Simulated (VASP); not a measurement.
# Gap, carriers and strain in NaH, part 5 of 6

Aim: the gap of NaH, the masses at its band edges and their response to strain. The start is a cell from a database of measured crystal structures.

VASP 6.6.1, plane waves and PAW; the level of theory is named at each step.

So far, least gap on mesh and path (eV): step 3 (bands on a dense mesh) 3.52; step 6 (k-mesh 10×10×10, points per path segment 16) 3.52; step 8 (k-mesh 10×10×10, points per path segment 16, strain hydrostatic …) 3.54.

## (12) Bands of the strained cell, strain along x -0.5 %

Level of this step: PBEsol; plane waves and PAW (Na_pv, H) (VASP).

Contents of INCAR:

```
SYSTEM = NaH
PREC = Accurate
ENCUT = 400
EDIFF = 1E-06
NELM = 100
ISMEAR = 0
SIGMA = 0.02
LREAL = .FALSE.
ALGO = Normal
GGA = PS
NBANDS = 16
LORBIT = 11
LWAVE = .FALSE.
LCHARG = .FALSE.
KPAR = 4
ISIF = 2
```

Contents of POSCAR:

```
NaH
1.0
    0.0000000000      2.4400000000      2.4400000000
    2.4278000000      0.0000000000      2.4400000000
    2.4278000000      2.4400000000      0.0000000000
Na H
1 1
Direct
    0.0000000000      0.0000000000      0.0000000000
    0.5000000000      0.5000000000      0.5000000000
```

Contents of KPOINTS:

```
Automatic mesh
0
Gamma
10 10 10
0 0 0
```

Contents of KPOINTS_OPT:

```
Line mode
16
Line-mode
Reciprocal
  0.00000000   0.00000000   0.00000000 GAMMA
  0.50000000   0.00000000   0.50000000 X

  0.50000000   0.00000000   0.50000000 X
  0.75251888   0.25251888   0.50000000 Y

  0.75251888   0.25251888   0.50000000 Y
  0.75251888   0.37625944   0.37625944 S

  0.75251888   0.37625944   0.37625944 S
  0.00000000   0.00000000   0.00000000 GAMMA

  0.00000000   0.00000000   0.00000000 GAMMA
  0.00000000  -0.50000000  -0.50000000 Z

  0.00000000  -0.50000000  -0.50000000 Z
  0.24748112  -0.37625944  -0.37625944 S1

  0.24748112  -0.37625944  -0.37625944 S1
  0.50000000   0.00000000   0.00000000 N

  0.50000000   0.00000000   0.00000000 N
  0.50000000  -0.25000000   0.25000000 P

  0.50000000  -0.25000000   0.25000000 P
  0.24748112  -0.50000000  -0.25251888 Y1

  0.24748112  -0.50000000  -0.25251888 Y1
  0.00000000  -0.50000000  -0.50000000 Z

  0.50000000   0.00000000   0.50000000 X
  0.50000000  -0.25000000   0.25000000 P
```

The projector-augmented-wave data sets are Na_pv and H (PBE family, release 64).

Run with:

```sh
> mpirun -np 4 vasp_std
```

What it wrote:

```text
[... set-up lines as in an earlier step ...]
 entering main loop
       N       E                     dE             d eps       ncg     rms          rms(c)
DAV:   1     0.499691416982E+02    0.49969E+02   -0.35443E+03  3336   0.428E+02
DAV:   2    -0.348915312979E+01   -0.53458E+02   -0.51980E+02  3800   0.177E+02
DAV:   3    -0.543871512536E+01   -0.19496E+01   -0.19480E+01  4152   0.280E+01
DAV:   4    -0.544856658713E+01   -0.98515E-02   -0.98513E-02  3656   0.205E+00
[...]
DAV:   9    -0.507876195344E+01    0.64814E-04   -0.63092E-04  4080   0.226E-01    0.213E-02
DAV:  10    -0.507875661386E+01    0.53396E-05   -0.45454E-05  3880   0.282E-02    0.261E-03
DAV:  11    -0.507875745240E+01   -0.83854E-06   -0.64791E-07  3848   0.327E-03
   1 F= -.50787575E+01 E0= -.50787575E+01  d E =-.130180E-17
 Start KPOINTS_OPT (optional k-point list driver)
k-point batch [1-102\176]
       N       E                     dE             ncg
DAV:   1    -0.909852031149E+04   -0.32913E+05     3320
DAV:   2    -0.144883685126E+05   -0.53898E+04     3632
DAV:   3    -0.146730134189E+05   -0.18464E+03     4184
DAV:   4    -0.146739511889E+05   -0.93777E+00     3808
DAV:   5    -0.146739571666E+05   -0.59777E-02     4336
DAV:   6    -0.146739572312E+05   -0.64537E-04     3768
DAV:   7    -0.146739572319E+05   -0.71294E-06     3448
k-point batch [103-176\176]
       N       E                     dE             ncg
DAV:   1     0.165423069438E+04   -0.27791E+05     2400
DAV:   2    -0.234575096667E+04   -0.40000E+04     2672
DAV:   3    -0.248492908282E+04   -0.13918E+03     3152
DAV:   4    -0.248559609947E+04   -0.66702E+00     2672
DAV:   5    -0.248560037634E+04   -0.42769E-02     3288
DAV:   6    -0.248560042079E+04   -0.44450E-04     2696
DAV:   7    -0.248560042127E+04   -0.47471E-06     2720
```

Wall time 12 s (4 MPI ranks of AMD EPYC 7R13 (Zen 3), shared host); peak memory 0.56 GiB.

OUTCAR, selected parts (step 12):

```text
  Total       -0.2662892     -0.2921016     -0.2921016      0.0000000      0.0000000      0.0000000
  in kB      -14.7584805    -16.1890713    -16.1890713      0.0000000      0.0000000      0.0000000
  external PRESSURE =     -15.7122077 kB  Pullay stress =       0.0000000 kB

 POSITION                                       TOTAL-FORCE (eV/Angst)
 -----------------------------------------------------------------------------------
      0.00000      0.00000      0.00000         0.000000     -0.000000     -0.000000
      2.42780      2.44000      2.44000        -0.000000      0.000000      0.000000
 -----------------------------------------------------------------------------------
    total drift:                                0.000000     -0.000000     -0.000000

  FREE ENERGIE OF THE ION-ELECTRON SYSTEM (eV)
  ---------------------------------------------------
  free  energy   TOTEN  =        -5.0787574524 eV

  energy  without entropy=       -5.0787574524  energy(sigma->0) =       -5.07875745

[... 1 part as in an earlier step ...]

[... 2 further parts left out ...]
[key lines of the parts left out:]
E-fermi :  -1.0657
```

The run ends at a pressure of -1.57 GPa.

## (13) Strained cell, atoms relaxed, strain along x 0.5 %

INCAR: that of step 12 with these lines changed.

```diff
@@ -10,3 +10,3 @@
 GGA = PS
-NBANDS = 16
+NBANDS = 10
 LORBIT = 11
@@ -15,2 +15,5 @@
 KPAR = 4
+IBRION = 2
+NSW = 30
 ISIF = 2
+EDIFFG = -0.003
```

Contents of POSCAR:

```
NaH
1.0
    0.0000000000      2.4400000000      2.4400000000
    2.4522000000      0.0000000000      2.4400000000
    2.4522000000      2.4400000000      0.0000000000
Na H
1 1
Direct
    0.0000000000      0.0000000000      0.0000000000
    0.5000000000      0.5000000000      0.5000000000
```

KPOINTS is that of step 12.

Run with:

```sh
> mpirun -np 4 vasp_std
```

What it wrote:

```text
[... set-up lines as in an earlier step ...]
 entering main loop
       N       E                     dE             d eps       ncg     rms          rms(c)
DAV:   1     0.271288661883E+02    0.27129E+02   -0.41502E+03  2062   0.659E+02
DAV:   2    -0.460640552707E+01   -0.31735E+02   -0.31181E+02  2100   0.158E+02
DAV:   3    -0.544023430625E+01   -0.83383E+00   -0.83304E+00  2432   0.282E+01
DAV:   4    -0.544559178042E+01   -0.53575E-02   -0.53570E-02  2354   0.220E+00
[...]
DAV:  10    -0.507672800542E+01    0.77443E-05   -0.36075E-05  2254   0.436E-02    0.293E-03
DAV:  11    -0.507672903510E+01   -0.10297E-05   -0.13122E-06  2342   0.687E-03    0.227E-03
DAV:  12    -0.507672913373E+01   -0.98622E-07   -0.14566E-07  1200   0.217E-03
   1 F= -.50767291E+01 E0= -.50767291E+01  d E =-.507673E+01
[...]
reached required accuracy - stopping structural energy minimisation
```

It took 4.8 s on 4 MPI ranks; peak memory 0.46 GiB; 16 s of CPU time.

From OUTCAR (step 13):

```text
  Total       -0.3338960     -0.3094703     -0.3094703      0.0000000      0.0000000     -0.0000000
  in kB      -18.3212989    -16.9810273    -16.9810273      0.0000000      0.0000000     -0.0000000
  external PRESSURE =     -17.4277845 kB  Pullay stress =       0.0000000 kB

 POSITION                                       TOTAL-FORCE (eV/Angst)
 -----------------------------------------------------------------------------------
      0.00000      0.00000      0.00000        -0.000000      0.000000     -0.000000
      2.45220      2.44000      2.44000         0.000000     -0.000000      0.000000
 -----------------------------------------------------------------------------------
    total drift:                                0.000000     -0.000000     -0.000000

  FREE ENERGIE OF THE ION-ELECTRON SYSTEM (eV)
  ---------------------------------------------------
  free  energy   TOTEN  =        -5.0767291337 eV

  energy  without entropy=       -5.0767291337  energy(sigma->0) =       -5.07672913

[... 2 parts as in an earlier step ...]

[... 2 further parts left out ...]
[key lines of the parts left out:]
E-fermi :  -1.1259
```

The forces vanish from the start, and no atom moves.

## (14) Bands of the strained cell, strain along x 0.5 %

INCAR: that of step 13 with these lines changed.

```diff
@@ -10,3 +10,3 @@
 GGA = PS
-NBANDS = 10
+NBANDS = 16
 LORBIT = 11
@@ -15,5 +15,2 @@
 KPAR = 4
-IBRION = 2
-NSW = 30
 ISIF = 2
-EDIFFG = -0.003
```

POSCAR is that of step 13.

KPOINTS is that of step 13.

Contents of KPOINTS_OPT:

```
Line mode
16
Line-mode
Reciprocal
  0.00000000   0.00000000   0.00000000 GAMMA
 -0.50000000  -0.50000000   0.00000000 X

 -0.50000000  -0.50000000   0.00000000 X
 -0.74751863  -0.50000000  -0.24751863 Y

 -0.74751863  -0.50000000  -0.24751863 Y
 -0.74751863  -0.37375931  -0.37375931 S

 -0.74751863  -0.37375931  -0.37375931 S
  0.00000000   0.00000000   0.00000000 GAMMA

  0.00000000   0.00000000   0.00000000 GAMMA
  0.00000000   0.50000000   0.50000000 Z

  0.00000000   0.50000000   0.50000000 Z
 -0.25248137   0.37375931   0.37375931 S1

 -0.25248137   0.37375931   0.37375931 S1
 -0.50000000   0.00000000   0.00000000 N

 -0.50000000   0.00000000   0.00000000 N
 -0.50000000  -0.25000000   0.25000000 P

 -0.50000000  -0.25000000   0.25000000 P
 -0.25248137   0.24751863   0.50000000 Y1

 -0.25248137   0.24751863   0.50000000 Y1
  0.00000000   0.50000000   0.50000000 Z

 -0.50000000  -0.50000000   0.00000000 X
 -0.50000000  -0.25000000   0.25000000 P
```

Run with:

```sh
> mpirun -np 4 vasp_std
```

What it wrote:

```text
[... set-up lines as in an earlier step ...]
 entering main loop
       N       E                     dE             d eps       ncg     rms          rms(c)
DAV:   1     0.478162576667E+02    0.47816E+02   -0.35117E+03  3336   0.418E+02
DAV:   2    -0.358226914341E+01   -0.51399E+02   -0.50134E+02  3832   0.172E+02
DAV:   3    -0.543652712076E+01   -0.18543E+01   -0.18530E+01  4104   0.274E+01
DAV:   4    -0.544558456069E+01   -0.90574E-02   -0.90573E-02  3736   0.195E+00
[...]
DAV:   9    -0.507673307874E+01    0.74613E-04   -0.65247E-04  4144   0.227E-01    0.215E-02
DAV:  10    -0.507672814536E+01    0.49334E-05   -0.47094E-05  3920   0.284E-02    0.263E-03
DAV:  11    -0.507672900509E+01   -0.85972E-06   -0.67709E-07  3880   0.337E-03
   1 F= -.50767290E+01 E0= -.50767290E+01  d E =-.145146E-52
 Start KPOINTS_OPT (optional k-point list driver)
k-point batch [1-102\176]
       N       E                     dE             ncg
DAV:   1    -0.919366543758E+04   -0.32390E+05     3336
DAV:   2    -0.145247915443E+05   -0.53311E+04     3784
DAV:   3    -0.147078746023E+05   -0.18308E+03     4224
DAV:   4    -0.147088320245E+05   -0.95742E+00     3792
DAV:   5    -0.147088384584E+05   -0.64340E-02     4408
DAV:   6    -0.147088385282E+05   -0.69768E-04     3776
DAV:   7    -0.147088385290E+05   -0.77209E-06     3480
k-point batch [103-176\176]
       N       E                     dE             ncg
DAV:   1     0.164115248974E+04   -0.27167E+05     2416
DAV:   2    -0.230991305189E+04   -0.39511E+04     2752
DAV:   3    -0.245257269985E+04   -0.14266E+03     3192
DAV:   4    -0.245331024832E+04   -0.73755E+00     2712
DAV:   5    -0.245331546850E+04   -0.52202E-02     3240
DAV:   6    -0.245331552546E+04   -0.56963E-04     2736
DAV:   7    -0.245331552609E+04   -0.62821E-06     2672
```

Wall time 12 s (4 MPI ranks); peak memory 0.55 GiB.

From OUTCAR (step 14):

```text
  Total       -0.3370698     -0.3126607     -0.3126607      0.0000000      0.0000000      0.0000000
  in kB      -18.4954469    -17.1560911    -17.1560911      0.0000000      0.0000000      0.0000000
  external PRESSURE =     -17.6025430 kB  Pullay stress =       0.0000000 kB

 POSITION                                       TOTAL-FORCE (eV/Angst)
 -----------------------------------------------------------------------------------
      0.00000      0.00000      0.00000         0.000000      0.000000      0.000000
      2.45220      2.44000      2.44000        -0.000000      0.000000     -0.000000
 -----------------------------------------------------------------------------------
    total drift:                                0.000000     -0.000000     -0.000000

  FREE ENERGIE OF THE ION-ELECTRON SYSTEM (eV)
  ---------------------------------------------------
  free  energy   TOTEN  =        -5.0767290051 eV

  energy  without entropy=       -5.0767290051  energy(sigma->0) =       -5.07672901

[... 2 parts as in an earlier step ...]

[... 1 further part left out ...]
[key lines of the parts left out:]
E-fermi :  -0.9979
```

Within 0.02 Å the cell has space group Fm-3m; at a tight tolerance a small distortion makes it I4/mmm.

Electronic bands along the path, in eV, zero at the valence-band top; v1 is the highest filled band, c1 the lowest empty one:

| point | v1 | c1 | c2 | c3 | c4 |
| --- | --- | --- | --- | --- | --- |
| Γ | -3.63 | 10.11 | 15.12 | 15.15 | 15.15 |
| 0.53 of the way | -2.13 | 6.96 | 10.98 | 11.37 | 11.38 |
| X | -0.17 | 4.36 | 9.62 | 10.26 | 10.27 |
| 0.53 of the way | -0.08 | 4.74 | 7.31 | 8.67 | 13.44 |
| Y | -0.01 | 5.71 | 5.71 | 8.02 | 15.88 |
| 0.47 of the way | -0.07 | 5.20 | 6.05 | 8.81 | 14.17 |
| S | -0.13 | 5.00 | 6.03 | 10.93 | 11.40 |
| 0.47 of the way | -1.97 | 6.46 | 8.34 | 13.51 | 13.69 |
| Γ | -3.63 | 10.11 | 15.12 | 15.15 | 15.15 |
| 0.47 of the way | -2.47 | 7.48 | 11.43 | 11.77 | 11.77 |
| Z | -0.20 | 4.30 | 9.67 | 10.32 | 10.32 |
| 0.47 of the way | -0.16 | 4.45 | 7.92 | 10.46 | 10.79 |
| S1 | -0.13 | 5.00 | 6.03 | 10.93 | 11.40 |
| 0.47 of the way | -0.56 | 4.15 | 7.63 | 11.84 | 12.66 |
| N | -0.89 | 3.50 | 10.39 | 12.97 | 13.05 |
| 0.53 of the way | -0.46 | 4.37 | 7.30 | 10.40 | 14.49 |
| P | 0.00 | 5.72 | 5.72 | 8.03 | 15.81 |
| 0.53 of the way | -0.12 | 5.04 | 6.05 | 10.68 | 11.52 |
| Y1 | -0.01 | 5.71 | 5.71 | 8.02 | 15.88 |
| 0.47 of the way | -0.10 | 4.70 | 7.32 | 8.67 | 13.57 |
| Z | -0.20 | 4.30 | 9.67 | 10.32 | 10.32 |
| jump to X | -0.17 | 4.36 | 9.62 | 10.26 | 10.27 |
| 0.47 of the way | -0.10 | 4.65 | 7.59 | 8.86 | 12.96 |
| P | 0.00 | 5.72 | 5.72 | 8.03 | 15.81 |

Of the projections kept (Na, H), the largest for each band there; the rest of the weight can lie on other orbitals:

| point | v1 | c1 | c2 | c3 | c4 |
| --- | --- | --- | --- | --- | --- |
| Γ | H 0.62 | H 0.73 | - | - | - |
| X | H 0.94 | Na 0.93 | - | Na 0.89 | Na 0.89 |
| Y | H 0.95 | Na 0.92 | Na 0.92 | Na 0.96 | Na 0.65 |
| S | H 0.94 | Na 0.93 | Na 0.93 | Na 0.87 | Na 0.85 |
| Γ | H 0.62 | H 0.73 | - | - | - |
| Z | H 0.93 | Na 0.93 | - | Na 0.89 | Na 0.89 |

The electronic bands as a text plot (rows in eV, shown from -3.6 to 9.5 only; labels by their first letter):

```
    9.2 | +                + +   +     +          +  +     + ++
    8.7 |  +     ++  +                      +               +  +
    8.1 |          ++       +     +             +  ++   ++++  + +
    7.6 |   +     +       +             +
    7.0 |                  +       +       +     +        +    +
    6.5 |    +     +     +               +        +
    5.9 |           ++++  +         +     +        +++++++      +
    5.4 |     +      +  ++                         +++  ++      +
    4.9 |      +  ++  ++             +   ++       +   ++  +    +
    4.3 |       ++                    +++  +     +         ++++
    3.8 |                                   +++++
    3.2 |
    2.7 |
    2.1 |
    1.6 |
    1.0 |
    0.5 |
   -0.1 |       *********             *****       ***************
   -0.6 |      *         *           *     *******
   -1.2 |     *                     *
   -1.7 |    *            *
   -2.3 |   *              *       *
   -2.8 |  *                *     *
   -3.4 |**                  *****
         Γ      X   Y  S       Γ       Z S    N    P     Y  Z|X P
```

## (15) Deformation of the gap

This step: gap under strain, PBEsol; plane waves and PAW (VASP 6.6.1).

The slopes are differences of the gaps above.

No new run; the numbers come from the runs before.

Linear strain along the axis, or along all three; slopes differ where strain splits an edge or moves it to another point. Gap under strain:

| strain | gap at -0.5 % (eV) | gap unstrained (eV) | gap at +0.5 % (eV) | slope under compression (eV per unit strain) | slope under tension (eV per unit strain) |
| --- | --- | --- | --- | --- | --- |
| hydrostatic | 3.539 | 3.516 | 3.493 | -4.58 | -4.62 |
| along x | 3.521 | 3.516 | 3.504 | -1.02 | -2.42 |

## (16) Orbitals for bands with HSE06

This step: PBE; plane waves and PAW (Na_pv, H) (VASP 6.6.1).

The hybrid starts from PBE orbitals, which saves many expensive cycles.

Contents of INCAR:

```
SYSTEM = NaH
PREC = Accurate
ENCUT = 400
EDIFF = 1E-05
NELM = 100
ISMEAR = 0
SIGMA = 0.02
LREAL = .FALSE.
ALGO = Normal
GGA = PE
NBANDS = 10
LORBIT = 11
LWAVE = .TRUE.
LCHARG = .FALSE.
KPAR = 4
```

Contents of POSCAR:

```
NaH
1.0
    0.0000000000      2.4400000000      2.4400000000
    2.4400000000      0.0000000000      2.4400000000
    2.4400000000      2.4400000000      0.0000000000
Na H
1 1
Direct
    0.0000000000      0.0000000000      0.0000000000
    0.5000000000      0.5000000000      0.5000000000
```

Contents of KPOINTS:

```
Automatic mesh
0
Gamma
6 6 6
0 0 0
```

Run with:

```sh
> mpirun -np 4 vasp_std
```

What it wrote:

```text
[banner, memory and clock lines left out]
running    4 mpi-ranks, on    1 nodes
 distrk:  each k-point on    1 cores,    4 groups
 distr:  one band on    1 cores,    1 groups

 POSCAR found type information on POSCAR NaH
 POSCAR found :  2 types and       2 ions
 LDA part: xc-table for (Slater+PW92), standard interpolation
 POSCAR, INCAR and KPOINTS ok, starting setup
 FFT: planning ... GRIDC
 FFT: planning ... GRID_SOFT
 FFT: planning ... GRID
 WAVECAR not read
 entering main loop
       N       E                     dE             d eps       ncg     rms          rms(c)
DAV:   1     0.275783139778E+02    0.27578E+02   -0.41138E+03   330   0.689E+02
DAV:   2    -0.457112644843E+01   -0.32149E+02   -0.31890E+02   328   0.159E+02
DAV:   3    -0.550001892421E+01   -0.92889E+00   -0.92771E+00   396   0.291E+01
DAV:   4    -0.550518373153E+01   -0.51648E-02   -0.51644E-02   380   0.217E+00
DAV:   5    -0.550523542801E+01   -0.51696E-04   -0.51696E-04   370   0.228E-01    0.315E+00
DAV:   6    -0.516902092039E+01    0.33621E+00   -0.35261E-01   364   0.296E+00    0.145E+00
DAV:   7    -0.507925881720E+01    0.89762E-01   -0.33685E-01   352   0.227E+00    0.353E-01
DAV:   8    -0.508406278580E+01   -0.48040E-02   -0.99957E-03   358   0.102E+00    0.648E-02
DAV:   9    -0.508403438370E+01    0.28402E-04   -0.11309E-03   366   0.373E-01    0.217E-02
DAV:  10    -0.508402121699E+01    0.13167E-04   -0.56954E-05   356   0.512E-02    0.417E-03
DAV:  11    -0.508402393634E+01   -0.27194E-05   -0.63674E-06   344   0.117E-02
   1 F= -.50840239E+01 E0= -.50840239E+01  d E =-.837231E-16
 writing wavefunctions
```

The job ended after 1.8 s (4 MPI ranks; peak memory 0.41 GiB; 4.8 s of CPU time).

Parts of OUTCAR (step 16):

```text
   k-points           NKPTS =     16   k-points in BZ     NKDIM =     16   number of bands    NBANDS=     10

   NELECT =       8.0000    total number of electrons

 E-fermi :  -1.1383

 k-point     1 :       0.0000    0.0000    0.0000
  band No.  band energies     occupation
      1     -23.3566      2.00000
      2     -23.3566      2.00000
      3     -23.3566      2.00000
      4      -4.7419      2.00000
      5       8.9595      0.00000
      6      14.1769      0.00000
      7      14.1769      0.00000
      8      14.1769      0.00000
      9      14.9683      0.00000
    ...

  Total       -0.2044688     -0.2044688     -0.2044688      0.0000000      0.0000000     -0.0000000
  in kB      -11.2755591    -11.2755591    -11.2755591      0.0000000      0.0000000     -0.0000000
  external PRESSURE =     -11.2755591 kB  Pullay stress =       0.0000000 kB

  FREE ENERGIE OF THE ION-ELECTRON SYSTEM (eV)
  ---------------------------------------------------
  free  energy   TOTEN  =        -5.0840239363 eV

  energy  without entropy=       -5.0840239363  energy(sigma->0) =       -5.08402394

[... 7 parts as in an earlier step ...]

[... 10 further parts left out ...]
```

A gap read on the k-mesh alone can miss the band edges.

This step gave:

| Item | Value |
| --- | --- |
| bands | 10 |
| irreducible k-points | 16 |
| symmetry operations | 48 |
| free energy (TOTEN) | -5.084 eV |
| Fermi energy | -1.138 eV |
| pressure | -1.128 GPa |
| valence top at k | -0.3333, 0.5, 0.1667 |
| least direct gap at k | 0.5, 0, 0 |
| gap on the k-mesh | 3.752 eV |
| least direct gap on the k-mesh | 4.551 eV |

At this level the gap is 3.75 eV on the k-mesh of the self-consistent run, which can miss the band edges.

(Part 5 of 6 ends here.)

[Lines on the potential files, build, host, timing and source positions are cut from VASP's logs without a mark.]

[Logs are printed without paths, hosts, clocks, repeated set-up lines and the standing remarks that a program may print on its own settings, such as how far it seeks lower states.]

[Hosts, paths, dates, database ids (printed as entryN), source tags and the programs' standing remarks are cut or masked in the printed files.]

[In band tables of VASP the shares of atoms and orbitals are scaled to a sum of 1 inside the atoms' spheres.]
